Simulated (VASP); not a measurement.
# CsRb2RhF6 (Fm-3m) in VASP: single point with PBEsol

Aim: the single point of CsRb2RhF6 with PBEsol.

Program: VASP 6.6.1. These are calculated values, not measurements. Logs are shortened: lines on timing, memory, paths and dates and some standing lists are left out, and cuts for length are marked.

## (1) The cell of the first run

Symmetry: Fm-3m, No. 225, cubic system. Conventional cell: a = 9.557 Å, b = 9.557 Å, c = 9.557 Å, α = 90.00°, β = 90.00°, γ = 90.00°. Cs (site symmetry m-3m) has 6 F at 2.76 Å within 3.6 Å. Rb (site symmetry -43m) has 12 F at 3.40 Å and 4 Cs at 4.14 Å and 4 Rh at 4.14 Å within 4.5 Å. Rh (site symmetry m-3m) has 6 F at 2.02 Å within 2.7 Å. Within 2.9 Å of F (site symmetry 4mm) lie 1 Rh at 2.02 Å and 1 Cs at 2.76 Å and 4 F at 2.85 Å.

## (2) Single point, PBEsol

Input file INCAR:

```
SYSTEM = CsRb2RhF6
ALGO = Normal
EDIFF = 1E-7
ENCUT = 520
GGA = PS
ISIF = 2
ISMEAR = 1
LASPH = .True.
LCHARG = .True.
LELF = .True.
LREAL = .False.
LVHAR = .True.
LWAVE = .False.
NBANDS = 53
NELM = 80
PREC = Accurate
SIGMA = 0.05
```

Input file KPOINTS:

```
k-points
0
Gamma
  4 4 4
  0 0 0
```

Input file POSCAR:

```
CsRb2RhF6
1.0
    0.0000000000      4.7786510000      4.7786510000
    4.7786510000      0.0000000000      4.7786510000
    4.7786510000      4.7786510000      0.0000000000
Cs Rb Rh F
1 2 1 6
Direct
    0.5000000000      0.5000000000      0.5000000000
    0.2500000000      0.2500000000      0.2500000000
    0.7500000000      0.7500000000      0.7500000000
    0.0000000000      0.0000000000      0.0000000000
    0.2108740000      0.2108740000      0.7891260000
    0.2108740000      0.7891260000      0.7891260000
    0.7891260000      0.7891260000      0.2108740000
    0.2108740000      0.7891260000      0.2108740000
    0.7891260000      0.2108740000      0.7891260000
    0.7891260000      0.2108740000      0.2108740000
```

Potentials or basis: VASP PAW PBE potentials, release 64 (Cs_sv, Rb_sv, Rh_pv, F).

The run is started by

```bash
$ cat potpaw_PBE.64/Cs_sv/POTCAR potpaw_PBE.64/Rb_sv/POTCAR potpaw_PBE.64/Rh_pv/POTCAR potpaw_PBE.64/F/POTCAR > POTCAR
$ mpirun -np 1 vasp_std > vasp.out
```

OUTCAR:

```text
SYSTEM = CsRb2RhF6
   EDIFF = 1E-7
   ENCUT = 520
   GGA = PS
   ISIF = 2
   ISMEAR = 1
   LASPH = .True.
   LREAL = .False.
   NELM = 80
   PREC = Accurate

 ion  position               nearest neighbor table
   1  0.500  0.500  0.500-   2 4.14   2 4.14   2 4.14   2 4.14   3 4.14   3 4.14   3 4.14   3 4.14

   2  0.250  0.250  0.250-   7 3.40   9 3.40  10 3.40   6 3.40   7 3.40   8 3.40   5 3.40   6 3.40
                             9 3.40   5 3.40   8 3.40  10 3.40   1 4.14   4 4.14   4 4.14   4 4.14
   3  0.750  0.750  0.750-   6 3.40   7 3.40   9 3.40   7 3.40   8 3.40  10 3.40   5 3.40   9 3.40
                            10 3.40   5 3.40   6 3.40   8 3.40   4 4.14   1 4.14   1 4.14   4 4.14
   4  0.000  0.000  0.000-   5 2.02   6 2.02   7 2.02   8 2.02   9 2.02  10 2.02   3 4.14   3 4.14
                             2 4.14   3 4.14   3 4.14   2 4.14   2 4.14   2 4.14
   5  0.211  0.211  0.789-   4 2.02   3 3.40   2 3.40   3 3.40   2 3.40
   6  0.211  0.789  0.789-   4 2.02   3 3.40   3 3.40   2 3.40   2 3.40
   7  0.789  0.789  0.211-   4 2.02   3 3.40   3 3.40   2 3.40   2 3.40
   8  0.211  0.789  0.211-   4 2.02   3 3.40   2 3.40   3 3.40   2 3.40
   9  0.789  0.211  0.789-   4 2.02   3 3.40   3 3.40   2 3.40   2 3.40
  10  0.789  0.211  0.211-   4 2.02   3 3.40   2 3.40   3 3.40   2 3.40

  LATTYP: Found a face centered cubic cell.
 ALAT       =     9.5573020000

  Lattice vectors:

 A1 = (   0.0000000000,   4.7786510000,   4.7786510000)
 A2 = (   4.7786510000,   0.0000000000,   4.7786510000)
 A3 = (   4.7786510000,   4.7786510000,   0.0000000000)

Analysis of symmetry for initial positions (statically):
=====================================================================
 Subroutine PRICEL returns:
 Original cell was already a primitive cell.

 Routine SETGRP: Setting up the symmetry group for a
 face centered cubic supercell.

 Subroutine GETGRP returns: Found 48 space group operations
 (whereof 48 operations were pure point group operations)
 out of a pool of 48 trial point group operations.

The static configuration has the point symmetry O_h .

Analysis of symmetry for dynamics (positions and initial velocities):
=====================================================================
 Subroutine PRICEL returns:
 Original cell was already a primitive cell.

 Routine SETGRP: Setting up the symmetry group for a
 face centered cubic supercell.

 Subroutine GETGRP returns: Found 48 space group operations
 (whereof 48 operations were pure point group operations)
 out of a pool of 48 trial point group operations.

The dynamic configuration has the point symmetry O_h .

 Subroutine INISYM returns: Found 48 space group operations
 (whereof 48 operations are pure point group operations),
 and found     1 'primitive' translations

----------------------------------------------------------------------------------------

                                     Primitive cell

  volume of cell :     218.2458

  direct lattice vectors                    reciprocal lattice vectors
     0.000000000  4.778651000  4.778651000    -0.104632039  0.104632039  0.104632039
     4.778651000  0.000000000  4.778651000     0.104632039 -0.104632039  0.104632039
     4.778651000  4.778651000  0.000000000     0.104632039  0.104632039 -0.104632039

  length of vectors
     6.758033054  6.758033054  6.758033054     0.181228008  0.181228008  0.181228008

  position of ions in fractional coordinates (direct lattice)
     0.500000000  0.500000000  0.500000000
     0.250000000  0.250000000  0.250000000
     0.750000000  0.750000000  0.750000000
     0.000000000  0.000000000  0.000000000
     0.210874000  0.210874000  0.789126000
     0.210874000  0.789126000  0.789126000
     0.789126000  0.789126000  0.210874000
     0.210874000  0.789126000  0.210874000
     0.789126000  0.210874000  0.789126000
     0.789126000  0.210874000  0.210874000

  ion indices of the primitive-cell ions
   primitive index   ion index
                 1           1
                 2           2
                 3           3
                 4           4
                 5           5
                 6           6
                 7           7
                 8           8
                 9           9
                10          10

----------------------------------------------------------------------------------------

 KPOINTS: k-points

Automatic generation of k-mesh.
 Grid dimensions read from file:
 generate k-points for:    4    4    4

 Generating k-lattice:

  Cartesian coordinates                     Fractional coordinates (reciprocal lattice)
    -0.026158010  0.026158010  0.026158010     0.250000000  0.000000000  0.000000000
     0.026158010 -0.026158010  0.026158010     0.000000000  0.250000000  0.000000000
     0.026158010  0.026158010 -0.026158010     0.000000000  0.000000000  0.250000000

  Length of vectors
     0.045307002  0.045307002  0.045307002

  Shift w.r.t. Gamma in fractional coordinates (k-lattice)
     0.000000000  0.000000000  0.000000000

 Subroutine IBZKPT returns following result:
 ===========================================

 Found      8 irreducible k-points:

 Following reciprocal coordinates:
            Coordinates               Weight
  0.000000  0.000000  0.000000      1.000000
  0.250000  0.000000  0.000000      8.000000
  0.500000  0.000000  0.000000      4.000000
  0.250000  0.250000  0.000000      6.000000
  0.500000  0.250000  0.000000     24.000000
 -0.250000  0.250000  0.000000     12.000000
  0.500000  0.500000  0.000000      3.000000
 -0.250000  0.500000  0.250000      6.000000
   k-points           NKPTS =      8   k-points in BZ     NKDIM =      8   number of bands    NBANDS=     53
   number of dos      NEDOS =    301   number of ions     NIONS =     10
   total plane-waves  NPLWV = 125000
   dimension x,y,z NGX =    50 NGY =   50 NGZ =   50
   dimension x,y,z NGXF=   100 NGYF=  100 NGZF=  100
   ions per type =               1   2   1   6
   NGX,Y,Z   is equivalent  to a cutoff of  12.30, 12.30, 12.30 a.u.
   NGXF,Y,Z  is equivalent  to a cutoff of  24.60, 24.60, 24.60 a.u.
 SYSTEM =  CsRb2RhF6
   PREC   = accura    normal or accurate (medium, high low for compatibility)
   ISTART =      0    job   : 0-new  1-cont  2-samecut
   ICHARG =      2    charge: 1-file 2-atom 10-const
   ISPIN  =      1    spin polarized calculation?
   LNONCOLLINEAR =      F non collinear calculations
   LSORBIT =      F    spin-orbit coupling
   LASPH  =      T    aspherical Exc in radial PAW
   ENCUT  =  520.0 eV  38.22 Ry    6.18 a.u.  12.57 12.57 12.57*2*pi/ulx,y,z
   NELM   =     80;   NELMIN=  2; NELMDL= -5     # of ELM steps
   EDIFF  = 0.1E-06   stopping-criterion for ELM
   LREAL  =      F    real-space projection
   EDIFFG = 0.1E-05   stopping-criterion for IOM
   NSW    =      0    number of steps for IOM
   IBRION =     -1    ionic relax: 0-MD 1-quasi-New 2-CG
   NFREE  =      0    steps in history (QN), initial steepest desc. (CG)
   ISIF   =      2    stress and relaxation
   ISYM   =      2    0-nonsym 1-usesym 2-fastsym
   POTIM  = 0.5000    time-step for ionic-motion
   TEBEG  =    0.0;   TEEND  =   0.0 temperature during run
   PSTRESS=    0.0 pullay stress
   NELECT =      84.0000    total number of electrons
   NUPDOWN=      -1.0000    fix difference up-down
   EMIN   =  10.00;   EMAX   =-10.00  energy-range for DOS
   EFERMI =   0.00;   METHOD = LEGACY
   ISMEAR =     1;   SIGMA  =   0.05  broadening in eV -4-tet -1-fermi 0-gaus
   EFERMI_NEDOS =   21; number of points for ismear=-14 and -15
   IALGO  =     38    algorithm
   IMIX   =      4    mixing-type and parameters
     AMIX     =   0.40;   BMIX     =  1.00
     AMIX_MAG =   1.60;   BMIX_MAG =  1.00
  volume/ion in A,a.u.               =      21.82       147.28
  Fermi-wavevector in a.u.,A,eV,Ry     =   1.190838  2.250357 19.294349  1.418095
  Thomas-Fermi vector in A             =   2.326913
   LORBIT       =      0    0 simple, 1 ext, 2 COOP (PROOUT), +10 PAW based schemes
   GGA     = PS    functional components
   LHFCALC =     F    Hartree Fock is set to
   AEXX    =    0.0000 exact exchange contribution
   IVDW    =     0    specifies the selected vdW correction
   LEPSILON=     F    determine dielectric tensor
   LRPA    =     F    only Hartree local field effects (RPA)
 non-spin polarized calculation
 Methfessel and Paxton  Order N= 1 SIGMA  =   0.05
  energy-cutoff  :      520.00
  volume of cell :      218.25
 maximum number of plane-waves:      5961
   NGX = 25   NGY = 25   NGZ = 25

 number of electron      84.0000002 magnetization

 Free energy of the ion-electron system (eV)
  ---------------------------------------------------
  ext. energy  EPLUGINS =         0.00000000
  ---------------------------------------------------
  free energy    TOTEN  =       -45.74117646 eV

  energy without entropy =      -45.74959024  energy(sigma->0) =      -45.74398105

 E-fermi :   0.3909     XC(G=0):  -8.3491

 val. band max:        0.3697138709   @ k =  -0.2500   0.5000   0.2500
 cond. band min:       2.3393816947   @ k =   0.0000   0.0000   0.0000
 fundamental gap:      1.9696678238
 Fermi energy:         0.3908555166

 k-point     1 :       0.0000    0.0000    0.0000
  band No.  band energies     occupation
      1     -45.7731      2.00000
      2     -45.7731      2.00000
      3     -45.7731      2.00000
      4     -26.0370      2.00000
      5     -26.0260      2.00000
      6     -22.1064      2.00000
[... 45 lines left out ...]
     52       6.9426      0.00000
     53       6.9426      0.00000

 k-point     2 :       0.2500    0.0000    0.0000
  band No.  band energies     occupation
      1     -45.7731      2.00000
      2     -45.7731      2.00000
      3     -45.7731      2.00000
      4     -26.0350      2.00000
      5     -26.0273      2.00000
      6     -22.0768      2.00000
[... 328 lines left out ...]
 k-point     8 :      -0.2500    0.5000    0.2500
  band No.  band energies     occupation
      1     -45.7731      2.00000
      2     -45.7731      2.00000
      3     -45.7731      2.00000
      4     -26.0306      2.00000
      5     -26.0306      2.00000
      6     -22.0331      2.00000
[... 45 lines left out ...]
     52       7.5160      0.00000
     53       7.5175      0.00000

------------------------ aborting loop because EDIFF is reached ----------------------------------------

  FORCE on cell =-STRESS in cart. coord.  units (eV):
  Direction    XX          YY          ZZ          XY          YZ          ZX
  --------------------------------------------------------------------------------------
  -------------------------------------------------------------------------------------
  Total       -3.9473136     -3.9473136     -3.9473136      0.0000000      0.0000000      0.0000000
  in kB      -28.9778580    -28.9778580    -28.9778580      0.0000000      0.0000000      0.0000000
  external PRESSURE =     -28.9778580 kB  Pullay stress =       0.0000000 kB

 VOLUME and BASIS-vectors are now :
 -----------------------------------------------------------------------------
  energy-cutoff  :      520.00
  volume of cell :      218.25
      direct lattice vectors                 reciprocal lattice vectors
     0.000000000  4.778651000  4.778651000    -0.104632039  0.104632039  0.104632039
     4.778651000  0.000000000  4.778651000     0.104632039 -0.104632039  0.104632039
     4.778651000  4.778651000  0.000000000     0.104632039  0.104632039 -0.104632039

 POSITION                                       TOTAL-FORCE (eV/Angst)
 -----------------------------------------------------------------------------------
      4.77865      4.77865      4.77865         0.000000     -0.000000     -0.000000
      2.38933      2.38933      2.38933         0.000000      0.000000      0.000000
      7.16798      7.16798      7.16798        -0.000000     -0.000000     -0.000000
      0.00000      0.00000      0.00000        -0.000000      0.000000     -0.000000
      4.77865      4.77865      2.01539         0.000000      0.000000     -0.453186
      7.54192      4.77865      4.77865         0.453186      0.000000     -0.000000
      4.77865      4.77865      7.54192         0.000000      0.000000      0.453186
      4.77865      2.01539      4.77865         0.000000     -0.453186     -0.000000
      4.77865      7.54192      4.77865         0.000000      0.453186     -0.000000
      2.01539      4.77865      4.77865        -0.453186      0.000000     -0.000000
 -----------------------------------------------------------------------------------
    total drift:                               -0.000000     -0.000000      0.000000

  FREE ENERGIE OF THE ION-ELECTRON SYSTEM (eV)
  ---------------------------------------------------
  free  energy   TOTEN  =       -45.7411764614 eV

  energy  without entropy=      -45.7495902412  energy(sigma->0) =      -45.74398105
```

It took 1.9 min on 1 thread of AMD EPYC 7R13 (Zen 3), shared host; peak memory 0.37 GiB.

Results:

```
Free energy            : -45.7412 eV
Pressure               : -2.9 GPa
Largest force          : 0.453 eV/Å
Band gap on the k mesh : 1.97 eV (least direct gap 1.99 eV)
```

Forces in eV/Å, atoms in the order of the input:
```
Cs   0.000  0.000  0.000
Rb   0.000  0.000  0.000
Rb   0.000  0.000  0.000
Rh   0.000  0.000  0.000
F    0.000  0.000 -0.453
F    0.453  0.000  0.000
F    0.000  0.000  0.453
F    0.000 -0.453  0.000
F    0.000  0.453  0.000
F   -0.453  0.000  0.000
```

Caveat: the PAW data sets were made with another functional, which shifts forces and pressure a little; spin-orbit coupling is left out, which moves the levels of the heavy elements.
